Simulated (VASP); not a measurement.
# YPO4 (I4_1/amd) in VASP: single point with r2SCAN

Aim: the single point of YPO4 with r2SCAN.

All numbers are computed with VASP 6.6.1; they aren't measurements. Logs are shortened: lines on timing, memory, paths and dates and some standing lists are left out, and cuts for length are marked.

## (1) The cell of the first run

Symmetry: I4_1/amd, No. 141, tetragonal system. Conventional cell: a = 6.890 Å, b = 6.890 Å, c = 6.024 Å, α = 90.00°, β = 90.00°, γ = 90.00°. Y (site symmetry -4m2) has 8 O at 2.31 to 2.38 Å and 2 P at 3.01 Å within 3.1 Å. Within 2.0 Å of P (site symmetry -4m2) lie 4 O at 1.54 Å. O (site symmetry m) has 1 P at 1.54 Å within 2.0 Å.

## (2) Single point, r2SCAN

Input file POSCAR:

```
YPO4
1.0
   -3.4449219363      3.4449219363      3.0118727422
    3.4449219363     -3.4449219363      3.0118727422
    3.4449219363      3.4449219363     -3.0118727422
Y P O
2 2 8
Direct
    0.0000000000      0.0000000000      0.0000000000
    0.7500000000      0.2500000000      0.5000000000
    0.2500000000      0.7500000000      0.5000000000
    0.5000000000      0.5000000000      0.0000000000
    0.1664078000      0.3410549800      0.8253528200
    0.0910549800      0.7657021600      0.6746471800
    0.0910549800      0.4164078000      0.3253528200
    0.5157021600      0.3410549800      0.1746471800
    0.6589450200      0.4842978400      0.8253528200
    0.5835922000      0.9089450200      0.6746471800
    0.2342978400      0.9089450200      0.3253528200
    0.6589450200      0.8335922000      0.1746471800
```

Input file INCAR.step1:

```
ALGO = Normal
EDIFF = 1E-4
ENCUT = 520
GGA = PE
ISMEAR = 0
LASPH = True
LCHARG = False
LREAL = False
LWAVE = True
NBANDS = 52
NELM = 60
PREC = Accurate
SIGMA = 0.1
```

Input file INCAR.step2:

```
ALGO = Normal
EDIFF = 1E-6
ENCUT = 520
ISIF = 2
ISMEAR = 0
ISTART = 1
LASPH = True
LCHARG = False
LMIXTAU = True
LREAL = False
LWAVE = False
METAGGA = R2SCAN
NBANDS = 52
NELM = 60
PREC = Accurate
SIGMA = 0.1
```

Input file KPOINTS:

```
k-points
0
Gamma
  4 4 4
```

Potentials or basis: VASP PAW PBE potentials, release 64 (Y_sv, P, O).

Launch:

```
$ cat potpaw_PBE.64/Y_sv/POTCAR potpaw_PBE.64/P/POTCAR potpaw_PBE.64/O/POTCAR > POTCAR
$ cp INCAR.step1 INCAR
$ mpirun -np 1 vasp_std > vasp.out
$ cp INCAR.step2 INCAR
$ mpirun -np 1 vasp_std > vasp.out
```

OUTCAR:

```text
EDIFF = 1E-6
   ENCUT = 520
   ISIF = 2
   ISMEAR = 0
   ISTART = 1
   LASPH = True
   LREAL = False
   METAGGA = R2SCAN
   NELM = 60
   PREC = Accurate

 ion  position               nearest neighbor table
   1  0.000  0.000  0.000-   6 2.31   7 2.31  10 2.31  11 2.31   8 2.38   5 2.38  12 2.38   9 2.38
                             4 3.01   4 3.01   2 3.76   2 3.76   2 3.76   2 3.76
   2  0.750  0.250  0.500-   5 2.31   8 2.31   9 2.31  12 2.31  11 2.38  10 2.38   6 2.38   7 2.38
                             3 3.01   3 3.01   1 3.76   1 3.76   1 3.76   1 3.76
   3  0.250  0.750  0.500-  11 1.54   7 1.54  10 1.54   6 1.54   2 3.01   2 3.01
   4  0.500  0.500  0.000-   5 1.54   8 1.54   9 1.54  12 1.54   1 3.01   1 3.01
   5  0.166  0.341  0.825-   4 1.54   2 2.31   1 2.38
   6  0.091  0.766  0.675-   3 1.54   1 2.31   2 2.38
   7  0.091  0.416  0.325-   3 1.54   1 2.31   2 2.38
   8  0.516  0.341  0.175-   4 1.54   2 2.31   1 2.38
   9  0.659  0.484  0.825-   4 1.54   2 2.31   1 2.38
  10  0.584  0.909  0.675-   3 1.54   1 2.31   2 2.38
  11  0.234  0.909  0.325-   3 1.54   1 2.31   2 2.38
  12  0.659  0.834  0.175-   4 1.54   2 2.31   1 2.38

  LATTYP: Found a body centered tetragonal cell.
 ALAT       =     6.8898438726
 C/A-ratio  =     0.8742934667

  Lattice vectors:

 A1 = (  -3.4449219363,   3.4449219363,   3.0118727422)
 A2 = (   3.4449219363,  -3.4449219363,   3.0118727422)
 A3 = (   3.4449219363,   3.4449219363,  -3.0118727422)

Analysis of symmetry for initial positions (statically):
=====================================================================
 Subroutine PRICEL returns:
 Original cell was already a primitive cell.

 Routine SETGRP: Setting up the symmetry group for a
 body centered tetragonal supercell.

 Subroutine GETGRP returns: Found 16 space group operations
 (whereof  8 operations were pure point group operations)
 out of a pool of 16 trial point group operations.

The static configuration has the point symmetry D_2d.
 The point group associated with its full space group is D_4h.

Analysis of symmetry for dynamics (positions and initial velocities):
=====================================================================
 Subroutine PRICEL returns:
 Original cell was already a primitive cell.

 Routine SETGRP: Setting up the symmetry group for a
 body centered tetragonal supercell.

 Subroutine GETGRP returns: Found 16 space group operations
 (whereof  8 operations were pure point group operations)
 out of a pool of 16 trial point group operations.

The dynamic configuration has the point symmetry D_2d.
 The point group associated with its full space group is D_4h.

 Subroutine INISYM returns: Found 16 space group operations
 (whereof  8 operations are pure point group operations),
 and found     1 'primitive' translations

----------------------------------------------------------------------------------------

                                     Primitive cell

  volume of cell :     142.9734

  direct lattice vectors                    reciprocal lattice vectors
    -3.444921936  3.444921936  3.011872742     0.000000000  0.145141170  0.166009670
     3.444921936 -3.444921936  3.011872742     0.145141170  0.000000000  0.166009670
     3.444921936  3.444921936 -3.011872742     0.145141170  0.145141170  0.000000000

  length of vectors
     5.727682927  5.727682927  5.727682927     0.220511156  0.220511156  0.205260611

  position of ions in fractional coordinates (direct lattice)
     0.000000000  0.000000000  0.000000000
     0.750000000  0.250000000  0.500000000
     0.250000000  0.750000000  0.500000000
     0.500000000  0.500000000  0.000000000
     0.166407800  0.341054980  0.825352820
     0.091054980  0.765702160  0.674647180
     0.091054980  0.416407800  0.325352820
     0.515702160  0.341054980  0.174647180
     0.658945020  0.484297840  0.825352820
     0.583592200  0.908945020  0.674647180
     0.234297840  0.908945020  0.325352820
     0.658945020  0.833592200  0.174647180

  ion indices of the primitive-cell ions
   primitive index   ion index
                 1           1
                 2           2
                 3           3
                 4           4
                 5           5
                 6           6
                 7           7
                 8           8
                 9           9
                10          10
                11          11
                12          12

----------------------------------------------------------------------------------------

 KPOINTS: k-points

Automatic generation of k-mesh.
 Grid dimensions read from file:
 generate k-points for:    4    4    4

 Generating k-lattice:

  Cartesian coordinates                     Fractional coordinates (reciprocal lattice)
     0.000000000  0.036285292  0.041502417     0.250000000  0.000000000 -0.000000000
     0.036285292  0.000000000  0.041502417     0.000000000  0.250000000 -0.000000000
     0.036285292  0.036285292  0.000000000     0.000000000  0.000000000  0.250000000

  Length of vectors
     0.055127789  0.055127789  0.051315153

  Shift w.r.t. Gamma in fractional coordinates (k-lattice)
     0.000000000  0.000000000  0.000000000

 Subroutine IBZKPT returns following result:
 ===========================================

 Found     13 irreducible k-points:

 Following reciprocal coordinates:
            Coordinates               Weight
  0.000000  0.000000  0.000000      1.000000
  0.250000 -0.000000  0.000000      8.000000
  0.500000 -0.000000  0.000000      4.000000
  0.250000  0.250000  0.000000      8.000000
  0.500000  0.250000  0.000000     16.000000
 -0.250000  0.250000  0.000000      4.000000
  0.500000  0.500000  0.000000      2.000000
  0.250000  0.250000  0.250000      2.000000
 -0.250000  0.250000  0.250000      4.000000
  0.500000  0.500000  0.250000      4.000000
 -0.250000  0.500000  0.250000      8.000000
 -0.250000 -0.250000  0.250000      2.000000
  0.500000  0.500000  0.500000      1.000000
   k-points           NKPTS =     13   k-points in BZ     NKDIM =     13   number of bands    NBANDS=     52
   number of dos      NEDOS =    301   number of ions     NIONS =     12
   total plane-waves  NPLWV = 110592
   dimension x,y,z NGX =    48 NGY =   48 NGZ =   48
   dimension x,y,z NGXF=    96 NGYF=   96 NGZF=   96
   ions per type =               2   2   8
   NGX,Y,Z   is equivalent  to a cutoff of  13.93, 13.93, 13.93 a.u.
   NGXF,Y,Z  is equivalent  to a cutoff of  27.86, 27.86, 27.86 a.u.
 SYSTEM =  unknown system
   PREC   = accura    normal or accurate (medium, high low for compatibility)
   ISTART =      1    job   : 0-new  1-cont  2-samecut
   ICHARG =      0    charge: 1-file 2-atom 10-const
   ISPIN  =      1    spin polarized calculation?
   LNONCOLLINEAR =      F non collinear calculations
   LSORBIT =      F    spin-orbit coupling
   LASPH  =      T    aspherical Exc in radial PAW
   ENCUT  =  520.0 eV  38.22 Ry    6.18 a.u.  10.65 10.65 10.65*2*pi/ulx,y,z
   NELM   =     60;   NELMIN=  2; NELMDL=  0     # of ELM steps
   EDIFF  = 0.1E-05   stopping-criterion for ELM
   LREAL  =      F    real-space projection
   EDIFFG = 0.1E-04   stopping-criterion for IOM
   NSW    =      0    number of steps for IOM
   IBRION =     -1    ionic relax: 0-MD 1-quasi-New 2-CG
   NFREE  =      0    steps in history (QN), initial steepest desc. (CG)
   ISIF   =      2    stress and relaxation
   ISYM   =      2    0-nonsym 1-usesym 2-fastsym
   POTIM  = 0.5000    time-step for ionic-motion
   TEBEG  =    0.0;   TEEND  =   0.0 temperature during run
   PSTRESS=    0.0 pullay stress
   NELECT =      80.0000    total number of electrons
   NUPDOWN=      -1.0000    fix difference up-down
   EMIN   =  10.00;   EMAX   =-10.00  energy-range for DOS
   EFERMI =   0.00;   METHOD = LEGACY
   ISMEAR =     0;   SIGMA  =   0.10  broadening in eV -4-tet -1-fermi 0-gaus
   EFERMI_NEDOS =   21; number of points for ismear=-14 and -15
   IALGO  =     38    algorithm
   IMIX   =      4    mixing-type and parameters
     AMIX     =   0.40;   BMIX     =  1.00
     AMIX_MAG =   1.60;   BMIX_MAG =  1.00
  volume/ion in A,a.u.               =      11.91        80.40
  Fermi-wavevector in a.u.,A,eV,Ry     =   1.349024  2.549286 24.760780  1.819866
  Thomas-Fermi vector in A             =   2.476645
   LORBIT       =      0    0 simple, 1 ext, 2 COOP (PROOUT), +10 PAW based schemes
   METAGGA = R2SCAN    functional components
   LHFCALC =     F    Hartree Fock is set to
   AEXX    =    0.0000 exact exchange contribution
   IVDW    =     0    specifies the selected vdW correction
   LEPSILON=     F    determine dielectric tensor
   LRPA    =     F    only Hartree local field effects (RPA)
 non-spin polarized calculation
 Gauss-broadening in eV      SIGMA  =   0.10
  energy-cutoff  :      520.00
  volume of cell :      142.97
 maximum number of plane-waves:      3870
 NGX is ok and might be reduce to    48
   NGX = 21   NGY = 21   NGZ = 21

 number of electron      80.0000000 magnetization

 Free energy of the ion-electron system (eV)
  ---------------------------------------------------
  ext. energy  EPLUGINS =         0.00000000
  ---------------------------------------------------
  free energy    TOTEN  =      -146.31031039 eV

  energy without entropy =     -146.31031039  energy(sigma->0) =     -146.31031039

 E-fermi :   2.4361     XC(G=0): -11.0747

 val. band max:        1.9182736866   @ k =   0.0000   0.0000   0.0000
 cond. band min:       8.5682247499   @ k =  -0.2500   0.2500   0.0000
 fundamental gap:      6.6499510633
 Fermi energy:         2.4360844348

 k-point     1 :       0.0000    0.0000    0.0000
  band No.  band energies     occupation
      1     -39.1416      2.00000
      2     -39.1046      2.00000
      3     -19.5844      2.00000
      4     -19.3351      2.00000
      5     -19.1671      2.00000
      6     -19.1671      2.00000
[... 44 lines left out ...]
     51      11.4809      0.00000
     52      12.7724      0.00000

 k-point     2 :       0.2500   -0.0000    0.0000
  band No.  band energies     occupation
      1     -39.1376      2.00000
      2     -39.1084      2.00000
      3     -20.0535      2.00000
      4     -19.7175      2.00000
      5     -19.1702      2.00000
      6     -19.0231      2.00000
[... 44 lines left out ...]
     51      11.5219      0.00000
     52      12.3877      0.00000

 k-point     3 :       0.5000   -0.0000    0.0000
  band No.  band energies     occupation
      1     -39.1321      2.00000
      2     -39.1138      2.00000
      3     -20.2463      2.00000
      4     -19.9679      2.00000
      5     -19.1734      2.00000
      6     -18.7872      2.00000
[... 44 lines left out ...]
     51      12.1294      0.00000
     52      12.6709      0.00000
[... 441 lines left out ...]
 k-point    12 :      -0.2500   -0.2500    0.2500
  band No.  band energies     occupation
      1     -39.1359      2.00000
      2     -39.1100      2.00000
      3     -20.2237      2.00000
      4     -19.7996      2.00000
      5     -19.1739      2.00000
      6     -19.1739      2.00000
[... 44 lines left out ...]
     51      11.6491      0.00000
     52      12.4818      0.00000

 k-point    13 :       0.5000    0.5000    0.5000
  band No.  band energies     occupation
      1     -39.1230      2.00000
      2     -39.1230      2.00000
      3     -19.4926      2.00000
      4     -19.4926      2.00000
      5     -19.2128      2.00000
      6     -19.2128      2.00000
[... 44 lines left out ...]
     51      12.5013      0.00000
     52      12.5013      0.00000

------------------------ aborting loop because EDIFF is reached ----------------------------------------

  FORCE on cell =-STRESS in cart. coord.  units (eV):
  Direction    XX          YY          ZZ          XY          YZ          ZX
  --------------------------------------------------------------------------------------
  -------------------------------------------------------------------------------------
  Total        0.2064292      0.2064292      0.3780335      0.0000000      0.0000000      0.0000000
  in kB        2.3132697      2.3132697      4.2362876      0.0000000      0.0000000      0.0000000
  external PRESSURE =       2.9542757 kB  Pullay stress =       0.0000000 kB

 VOLUME and BASIS-vectors are now :
 -----------------------------------------------------------------------------
  energy-cutoff  :      520.00
  volume of cell :      142.97
      direct lattice vectors                 reciprocal lattice vectors
    -3.444921936  3.444921936  3.011872742     0.000000000  0.145141170  0.166009670
     3.444921936 -3.444921936  3.011872742     0.145141170  0.000000000  0.166009670
     3.444921936  3.444921936 -3.011872742     0.145141170  0.145141170  0.000000000

 POSITION                                       TOTAL-FORCE (eV/Angst)
 -----------------------------------------------------------------------------------
      0.00000      0.00000      0.00000         0.000000     -0.000000     -0.000000
      0.00000      3.44492      1.50594         0.000000      0.000000     -0.000000
      3.44492      0.00000      1.50594         0.000000     -0.000000     -0.000000
      0.00000      0.00000      3.01187         0.000000     -0.000000     -0.000000
      3.44492      2.24163     -0.95744         0.000000     -0.022987     -0.008315
      4.64821      0.00000      0.54849         0.022987      0.000000     -0.008315
      2.24163      0.00000      0.54849        -0.022987      0.000000     -0.008315
      0.00000      1.20329      2.05443         0.000000      0.022987     -0.008315
      2.24163      3.44492      0.95744        -0.022987     -0.000000      0.008315
      3.44492      1.20329      2.46338         0.000000      0.022987      0.008315
      3.44492     -1.20329      2.46338         0.000000     -0.022987      0.008315
      1.20329      0.00000      3.96932         0.022987      0.000000      0.008315
 -----------------------------------------------------------------------------------
    total drift:                                0.000000     -0.000000     -0.000000

  FREE ENERGIE OF THE ION-ELECTRON SYSTEM (eV)
  ---------------------------------------------------
  free  energy   TOTEN  =      -146.3103103873 eV

  energy  without entropy=     -146.3103103873  energy(sigma->0) =     -146.31031039
```

It took 6.9 min on 1 thread of Intel Xeon Platinum 8259CL at 2.50GHz (Skylake/Cascade Lake), shared host; peak memory 0.41 GiB.

What came out:

```yaml
Free_energy: -146.3103 eV
Pressure: 0.3 GPa
Largest_force: 0.024 eV/Å
Band_gap_on_the_k_mesh: 6.65 eV (least direct gap 6.83 eV)
```

Forces on the atoms (eV/Å):
```
Y    0.000  0.000  0.000
Y    0.000  0.000  0.000
P    0.000  0.000  0.000
P    0.000  0.000  0.000
O    0.000 -0.023 -0.008
O    0.023  0.000 -0.008
O   -0.023  0.000 -0.008
O    0.000  0.023 -0.008
O   -0.023  0.000  0.008
O    0.000  0.023  0.008
O    0.000 -0.023  0.008
O    0.023  0.000  0.008
```

Caveat: the PAW data sets were made with another functional, which shifts forces and pressure a little. A k mesh can miss the band edges.
